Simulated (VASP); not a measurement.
# MnO2: structure and properties in VASP, part 2 of 2

Aim: relax MnO2, then compute properties on the relaxed cell. The start is a computed cell from the Materials Project.

VASP 6.6.1, plane waves and PAW; the level of theory is named at each step.

So far. Step 5 (Band structure (PBE + U)): There is no gap at this level; the bands overlap by 0.14 eV. Semilocal levels underestimate gaps, so a small one may be lost here. Step 6 (Total and projected DOS (PBE + U)): The finer mesh and the other smearing move the Fermi level by -0.02 eV from the 5×5×7 run, a small shift, which tests the Fermi level alone. Of the states within 0.3 eV of the Fermi level, the largest shares in the PAW spheres are O p 51 % and Mn d 35 %.

### Step 7. Band structure (TB-mBJ + U)

This step: TB-mBJ, DFT+U (Mn d 1 eV), spin-polarised from a ferromagnetic start; plane waves and PAW (Mn_pv, O) (VASP 6.6.1).

Levels along the symmetry lines show where the bands peak and cross; KPOINTS_OPT computes them in the converged potential. TB-mBJ is a local potential fitted to gaps: it costs far less than a hybrid but gives no energy.

INCAR reads:

```
SYSTEM = MnO2
PREC = Accurate
ENCUT = 520
EDIFF = 1E-06
NELM = 150
ISMEAR = 0
SIGMA = 0.05
LREAL = .FALSE.
ALGO = Normal
METAGGA = MBJ
LASPH = .TRUE.
NBANDS = 44
ISPIN = 2
MAGMOM = 2.799 2.799 0.054 0.054 0.054 0.054
LDAU = .TRUE.
LDAUTYPE = 2
LDAUL = 2 -1
LDAUU = 1 0
LDAUJ = 0 0
LDAUPRINT = 1
LMAXMIX = 4
LORBIT = 11
LWAVE = .FALSE.
LCHARG = .FALSE.
KPAR = 2
```

POSCAR reads:

```
MnO2
1.0
    4.4515689296      0.0000000000      0.0000000000
    0.0000000000      4.4515689296      0.0000000000
    0.0000000000      0.0000000000      2.8954388431
Mn O
2 4
Direct
    0.5000000000      0.5000000000      0.5000000000
    0.0000000000      0.0000000000      0.0000000000
    0.8055697410      0.1944302590      0.5000000000
    0.6944302590      0.6944302590      0.0000000000
    0.1944302590      0.8055697410      0.5000000000
    0.3055697410      0.3055697410      0.0000000000
```

KPOINTS reads:

```
Automatic mesh
0
Gamma
5 5 7
0 0 0
```

KPOINTS_OPT reads:

```
Line mode
16
Line-mode
Reciprocal
  0.00000000   0.00000000   0.00000000 GAMMA
  0.00000000   0.50000000   0.00000000 X

  0.00000000   0.50000000   0.00000000 X
  0.50000000   0.50000000   0.00000000 M

  0.50000000   0.50000000   0.00000000 M
  0.00000000   0.00000000   0.00000000 GAMMA

  0.00000000   0.00000000   0.00000000 GAMMA
  0.00000000   0.00000000   0.50000000 Z

  0.00000000   0.00000000   0.50000000 Z
  0.00000000   0.50000000   0.50000000 R

  0.00000000   0.50000000   0.50000000 R
  0.50000000   0.50000000   0.50000000 A

  0.50000000   0.50000000   0.50000000 A
  0.00000000   0.00000000   0.50000000 Z

  0.00000000   0.50000000   0.00000000 X
  0.00000000   0.50000000   0.50000000 R

  0.50000000   0.50000000   0.00000000 M
  0.50000000   0.50000000   0.50000000 A
```

Potentials, in the order of the species: Mn_pv and O (PBE family, release 64).

On the command line:

```bash
mpirun -np 2 vasp_std
```

Wall time 18 min (2 MPI ranks of AMD EPYC 7R43, shared host); peak memory 0.6 GiB.

The electronic loop ended without reaching EDIFF, so its numbers are not used.

### Step 8. Volume scan with PBE + U, volume scale 0.94

This step: PBE, DFT+U (Mn d 1 eV), spin-polarised from a ferromagnetic start; plane waves and PAW (Mn_pv, O) (VASP 6.6.1).

An equation of state needs energies on both sides of the minimum, all on one mesh and cutoff.

Edit INCAR of step 7 so:

```diff
@@ -4,3 +4,3 @@
 EDIFF = 1E-06
-NELM = 150
+NELM = 100
 ISMEAR = 0
@@ -9,5 +9,4 @@
 ALGO = Normal
-METAGGA = MBJ
-LASPH = .TRUE.
-NBANDS = 44
+GGA = PE
+NBANDS = 34
 ISPIN = 2
@@ -20,2 +19,3 @@
 LDAUPRINT = 1
+LASPH = .TRUE.
 LMAXMIX = 4
@@ -25 +25,2 @@
 KPAR = 2
+ISIF = 2
```

Edit POSCAR of step 7 so:

```diff
@@ -2,5 +2,5 @@
 1.0
-    4.4515689296      0.0000000000      0.0000000000
-    0.0000000000      4.4515689296      0.0000000000
-    0.0000000000      0.0000000000      2.8954388431
+    4.3606950854      0.0000000000      0.0000000000
+    0.0000000000      4.3606950854      0.0000000000
+    0.0000000000      0.0000000000      2.8363316693
 Mn O
```

KPOINTS is that of step 7.

On the command line:

```bash
mpirun -np 2 vasp_std
```

It took 38 s on 2 MPI ranks; peak memory 0.37 GiB; 75 s of CPU time.

The gap is read on the k-mesh alone, so it is an upper bound where the band edges lie off the mesh, and a coarse mesh can show a gap where there is none. Direct gaps are counted within one spin. The scan keeps the cell's shape and the fractional positions fixed.

A gap read on the k-mesh alone can miss the band edges.

Numbers from this step:

| Item | Value |
| --- | --- |
| bands | 34 |
| irreducible k-points | 24 |
| free energy (TOTEN) | -46.10 eV |
| energy at zero smearing | -46.10 eV |
| Fermi energy | 5.640 eV |
| pressure | 16.57 GPa |
| metallic, judged on the points sampled | no |
| valence top at k | 0.4, 0.4, 0 |
| conduction bottom at k | 0, 0, 0 |
| least direct gap on the k-mesh, within one spin | 0.3309 eV |
| gap on the k-mesh | 0.1002 eV |

Spin moment in the PAW sphere by atom:

| atom | spin moment in the PAW sphere (μB) |
| --- | --- |
| Mn1 | 2.75 |
| Mn2 | 2.75 |
| O3 | 0.08 |
| O4 | 0.08 |
| O5 | 0.08 |
| O6 | 0.08 |

Force by atom:

| atom | x (eV/Å) | y (eV/Å) | z (eV/Å) | size |
| --- | --- | --- | --- | --- |
| Mn1 | 0.000 | 0.000 | 0.000 | 0.000 |
| Mn2 | 0.000 | 0.000 | 0.000 | 0.000 |
| O3 | -0.220 | 0.220 | 0.000 | 0.311 |
| O4 | 0.220 | 0.220 | 0.000 | 0.311 |
| O5 | 0.220 | -0.220 | 0.000 | 0.311 |
| O6 | -0.220 | -0.220 | 0.000 | 0.311 |

The pressure here is 16.57 GPa.

### Step 9. Volume scan with PBE + U, volume scale 0.96

INCAR is that of step 8.

Edit POSCAR of step 8 so:

```diff
@@ -2,5 +2,5 @@
 1.0
-    4.3606950854      0.0000000000      0.0000000000
-    0.0000000000      4.3606950854      0.0000000000
-    0.0000000000      0.0000000000      2.8363316693
+    4.3914052176      0.0000000000      0.0000000000
+    0.0000000000      4.3914052176      0.0000000000
+    0.0000000000      0.0000000000      2.8563064941
 Mn O
```

KPOINTS is that of step 8.

On the command line:

```bash
mpirun -np 2 vasp_std
```

The job ended after 42 s (2 MPI ranks; peak memory 0.38 GiB).

Numbers from this step:

```
free energy (TOTEN)                    : -46.20 eV
energy at zero smearing                : -46.20 eV
Fermi energy                           : 5.322 eV
pressure                               : 10.43 GPa
metallic, judged on the points sampled : yes
```

Force by atom:

| atom | x (eV/Å) | y (eV/Å) | z (eV/Å) | size |
| --- | --- | --- | --- | --- |
| Mn1 | 0.000 | 0.000 | 0.000 | 0.000 |
| Mn2 | 0.000 | 0.000 | 0.000 | 0.000 |
| O3 | -0.142 | 0.142 | 0.000 | 0.200 |
| O4 | 0.142 | 0.142 | 0.000 | 0.200 |
| O5 | 0.142 | -0.142 | 0.000 | 0.200 |
| O6 | -0.142 | -0.142 | 0.000 | 0.200 |

The pressure falls from 16.57 to 10.43 GPa.

The run ends at a pressure of 10.43 GPa, with forces up to 0.20 eV/Å.

### Step 10. Volume scan with PBE + U, volume scale 0.98

INCAR is that of step 9.

Edit POSCAR of step 9 so:

```diff
@@ -2,5 +2,5 @@
 1.0
-    4.3914052176      0.0000000000      0.0000000000
-    0.0000000000      4.3914052176      0.0000000000
-    0.0000000000      0.0000000000      2.8563064941
+    4.4216917278      0.0000000000      0.0000000000
+    0.0000000000      4.4216917278      0.0000000000
+    0.0000000000      0.0000000000      2.8760057821
 Mn O
```

KPOINTS is that of step 9.

On the command line:

```bash
mpirun -np 2 vasp_std
```

Elapsed: 44 s, on 2 MPI ranks; peak memory 0.4 GiB.

Spin moment in the PAW sphere by atom:

| atom | spin moment in the PAW sphere (μB) |
| --- | --- |
| Mn1 | 2.78 |
| Mn2 | 2.78 |
| O3 | 0.06 |
| O4 | 0.06 |
| O5 | 0.06 |
| O6 | 0.06 |

The pressure falls from 10.43 to 4.94 GPa.

The run ends at a pressure of 4.94 GPa, with forces up to 0.099 eV/Å.

### Step 11. Volume scan with PBE + U, volume scale 1

INCAR is that of step 10.

Edit POSCAR of step 10 so:

```diff
@@ -2,5 +2,5 @@
 1.0
-    4.4216917278      0.0000000000      0.0000000000
-    0.0000000000      4.4216917278      0.0000000000
-    0.0000000000      0.0000000000      2.8760057821
+    4.4515689296      0.0000000000      0.0000000000
+    0.0000000000      4.4515689296      0.0000000000
+    0.0000000000      0.0000000000      2.8954388431
 Mn O
```

KPOINTS is that of step 10.

On the command line:

```bash
mpirun -np 2 vasp_std
```

Elapsed: 48 s, on 2 MPI ranks; peak memory 0.4 GiB; 95 s of CPU time.

The pressure falls from 4.94 to 0.16 GPa.

The run ends at a pressure of 0.16 GPa, with forces up to 0.0074 eV/Å.

### Step 12. Volume scan with PBE + U, volume scale 1.02

INCAR is that of step 11.

Edit POSCAR of step 11 so:

```diff
@@ -2,5 +2,5 @@
 1.0
-    4.4515689296      0.0000000000      0.0000000000
-    0.0000000000      4.4515689296      0.0000000000
-    0.0000000000      0.0000000000      2.8954388431
+    4.4810503777      0.0000000000      0.0000000000
+    0.0000000000      4.4810503777      0.0000000000
+    0.0000000000      0.0000000000      2.9146144936
 Mn O
```

KPOINTS is that of step 11.

On the command line:

```bash
mpirun -np 2 vasp_std
```

The job ended after 48 s (2 MPI ranks; peak memory 0.4 GiB).

Spin moment in the PAW sphere by atom:

| atom | spin moment in the PAW sphere (μB) |
| --- | --- |
| Mn1 | 2.82 |
| Mn2 | 2.82 |
| O3 | 0.05 |
| O4 | 0.05 |
| O5 | 0.05 |
| O6 | 0.05 |

The pressure falls from 0.16 to -4.22 GPa, so it vanishes between these two volumes.

### Step 13. Volume scan with PBE + U, volume scale 1.04

INCAR is that of step 12.

Edit POSCAR of step 12 so:

```diff
@@ -2,5 +2,5 @@
 1.0
-    4.4810503777      0.0000000000      0.0000000000
-    0.0000000000      4.4810503777      0.0000000000
-    0.0000000000      0.0000000000      2.9146144936
+    4.5101489228      0.0000000000      0.0000000000
+    0.0000000000      4.5101489228      0.0000000000
+    0.0000000000      0.0000000000      2.9335410921
 Mn O
```

KPOINTS is that of step 12.

On the command line:

```bash
mpirun -np 2 vasp_std
```

It took 50 s on 2 MPI ranks; peak memory 0.4 GiB.

The pressure falls from -4.22 to -8.11 GPa.

The run ends at a pressure of -8.11 GPa, with forces up to 0.15 eV/Å.

### Step 14. Volume scan with PBE + U, volume scale 1.06

A prediction first. A least-squares parabola for the 6 pressures of evenly scaled cells so far, P = 0.10 -230.7 t +566 t² GPa with t = ln(V/V₁) and V₁ the volume at scale 1, gives -11.42 GPa at t = +0.0583.

INCAR is that of step 13.

Edit POSCAR of step 13 so:

```diff
@@ -2,5 +2,5 @@
 1.0
-    4.5101489228      0.0000000000      0.0000000000
-    0.0000000000      4.5101489228      0.0000000000
-    0.0000000000      0.0000000000      2.9335410921
+    4.5388767605      0.0000000000      0.0000000000
+    0.0000000000      4.5388767605      0.0000000000
+    0.0000000000      0.0000000000      2.9522265710
 Mn O
```

KPOINTS is that of step 13.

On the command line:

```bash
mpirun -np 2 vasp_std
```

Wall time 47 s (2 MPI ranks); peak memory 0.4 GiB; 93 s of CPU time.

Spin moment in the PAW sphere by atom:

| atom | spin moment in the PAW sphere (μB) |
| --- | --- |
| Mn1 | 2.86 |
| Mn2 | 2.86 |
| O3 | 0.03 |
| O4 | 0.03 |
| O5 | 0.03 |
| O6 | 0.03 |

The pressure falls from -8.11 to -11.56 GPa. The parabola predicted -11.42 GPa, +0.14 GPa off.

### Step 15. Side by side

Times are for 2 MPI ranks of AMD EPYC 7R43, shared host. The series side by side:

| no. | volume scale | energy above the lowest point (meV/atom) | pressure (GPa) | time | memory (GiB) |
| --- | --- | --- | --- | --- | --- |
| 1 | 0.94 | 29.61 | 16.57 | 38 s | 0.37 |
| 2 | 0.96 | 13.06 | 10.43 | 42 s | 0.38 |
| 3 | 0.98 | 3.43 | 4.937 | 44 s | 0.4 |
| 4 | 1 | 0 | 0.1609 | 48 s | 0.4 |
| 5 | 1.02 | 2.11 | -4.221 | 48 s | 0.4 |
| 6 | 1.04 | 9.16 | -8.105 | 50 s | 0.4 |
| 7 | 1.06 | 20.6 | -11.56 | 47 s | 0.4 |

### Step 16. Fit for PBE + U

This step: Birch-Murnaghan fit, PBE, DFT+U (Mn d 1 eV); plane waves and PAW (VASP 6.6.1).

No new run; the numbers come from the runs before.

This step gave:

| Item | Value |
| --- | --- |
| pressure derivative of the bulk modulus | 4.678 |
| r.m.s. error of the fit | 6.02e-6 eV/atom |
| minimum inside the sampled range | yes |
| bulk modulus | 229.2 GPa |
| equilibrium volume of the fit | 9.582 Å³/atom |

The energy above the fitted minimum by volume:

| volume (Å³/atom) | energy above the fitted minimum (eV/atom) |
| --- | --- |
| 8.989 | 0.0296 |
| 9.180 | 0.0131 |
| 9.372 | 0.00345 |
| 9.563 | 2.1e-5 |
| 9.754 | 0.00213 |
| 9.945 | 0.00918 |
| 10.137 | 0.0206 |

The fit over cells of fixed shape and fractional positions puts the volume +0.20 % from the relaxed one. At a finite cutoff and mesh the minimum of the energy and the zero of the stress don't quite coincide, and the relaxation stops at a threshold. The atoms bear forces along the scan, since they were held; freeing them would lower the modulus.

### Step 17. What came out

```yaml
relaxed_volume: 9.563 Å³/atom
relaxed_conventional_cell_a_b_c: 4.452, 4.452, 2.895 Å
space_group_after_relaxing_within_0p02_a: P4_2/mnm (No. 136)
moment_of_the_cell_7x7x10_mesh: 6.00 μB
largest_site_moment_7x7x10_mesh: 2.80 μB on Mn1
band_gap: none; bands overlap by 0.14 eV
dos_at_the_fermi_level: 0.0694 states/eV/cell
bulk_modulus_from_the_fit: 229 GPa
volume_from_the_fit: 9.58 Å³/atom
```

In words: With PBE + U, MnO2 relaxes to 9.563 Å³/atom in space group P4_2/mnm, has bands that overlap by only 0.14 eV (a semimetal, or a small gap that this level closes), keeps moments of up to 2.80 μB (7×7×10 mesh) and has a bulk modulus of 229 GPa at fixed shape and positions, an upper bound. Not obtained: band structure (TB-mBJ + U), because the run did not converge. Band structure (PBE + U), spin up: Of the bands kept, 1 crosses the Fermi level on this path. Band structure (PBE + U), spin down: On this path the gap is direct, 0.74 eV, with the valence top at Γ and the conduction bottom at Γ. Semilocal functionals usually underestimate gaps. Only the typed magnetic starts were tried, so the magnetic ground state may differ and with it the other results. Only ferromagnetic starts were used, while the crystal orders antiferromagnetically, so what depends on the order belongs to another state. No search among competing phases was made, and a listed structure need not be the one stable at ambient conditions. All values are for a static lattice at zero temperature.

Comparison with the measured values:

```
                                            quantity  measured      PBE, DFT+U
moment of Mn (spin part, within the PAW sphere) (μB)      2.34  2.80 (+19.5 %)
```

Measured values from arxiv:2401.02109 (2024).

Verdict: The moment of Mn is off by +19.5 %.

[Lines on the potential files, build, host, timing and source positions are cut from VASP's logs without a mark.]

[Logs are printed without paths, hosts, clocks, repeated set-up lines and the standing remarks that a program may print on its own settings, such as how far it seeks lower states.]

[Hosts, paths, dates, database ids (printed as entryN), source tags and the programs' standing remarks are cut or masked in the printed files.]

[A measured line is paired with the nearest computed mode of its activity, which favours agreement.]

[In band tables of VASP the shares of atoms and orbitals are scaled to a sum of 1 inside the atoms' spheres.]
